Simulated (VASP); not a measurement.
The cell holds one Al (fcc) (100) slab, with vacuum along c, ions free to move until forces fall under 0.03 eV/Å, no reconstruction beyond this cell, dipole correction on.

Consider the following.

```
CELL_PARAMETERS angstrom
      2.81594     0.00000     0.00000
      0.00000     2.81594     0.00000
      0.00000     0.00000    26.69648
ATOMIC_POSITIONS crystal
  Al 0.50000 0.00000 0.30979
  Al 0.00000 0.50000 0.38510
  Al 0.50000 0.00000 0.46191
  Al 0.00000 0.50000 0.53809
  Al 0.50000 0.00000 0.61490
  Al 0.00000 0.50000 0.69021
```

Level of theory: r2SCAN meta-GGA, VASP's PBE PAW potentials (set 64) (plane waves; VASP). Settings: 400 eV cut-off, 10×10×1 Γ-centred mesh, first-order Methfessel-Paxton smearing of 0.10 eV, potentials Al.

Slab and bulk use different k-meshes, so the surface energy is good to a few per cent at best.

### Question
Predict its surface energy, work function, band gap (on the k-mesh).

### Answer

```json
{
 "surface_energy": "1.05 J/m^2",
 "work_function": "4.23 eV",
 "band gap (on the k-mesh)": "none (metal, semimetal or under 0.01 eV)"
}
```

Measured: work function 4.31 eV (computed value off by -0.08 eV), as given by Richard Tran et al., Surface Science (2019), arXiv:1902.07811.

The cell is a thin slab with vacuum, built from Al (fcc): (100) face.
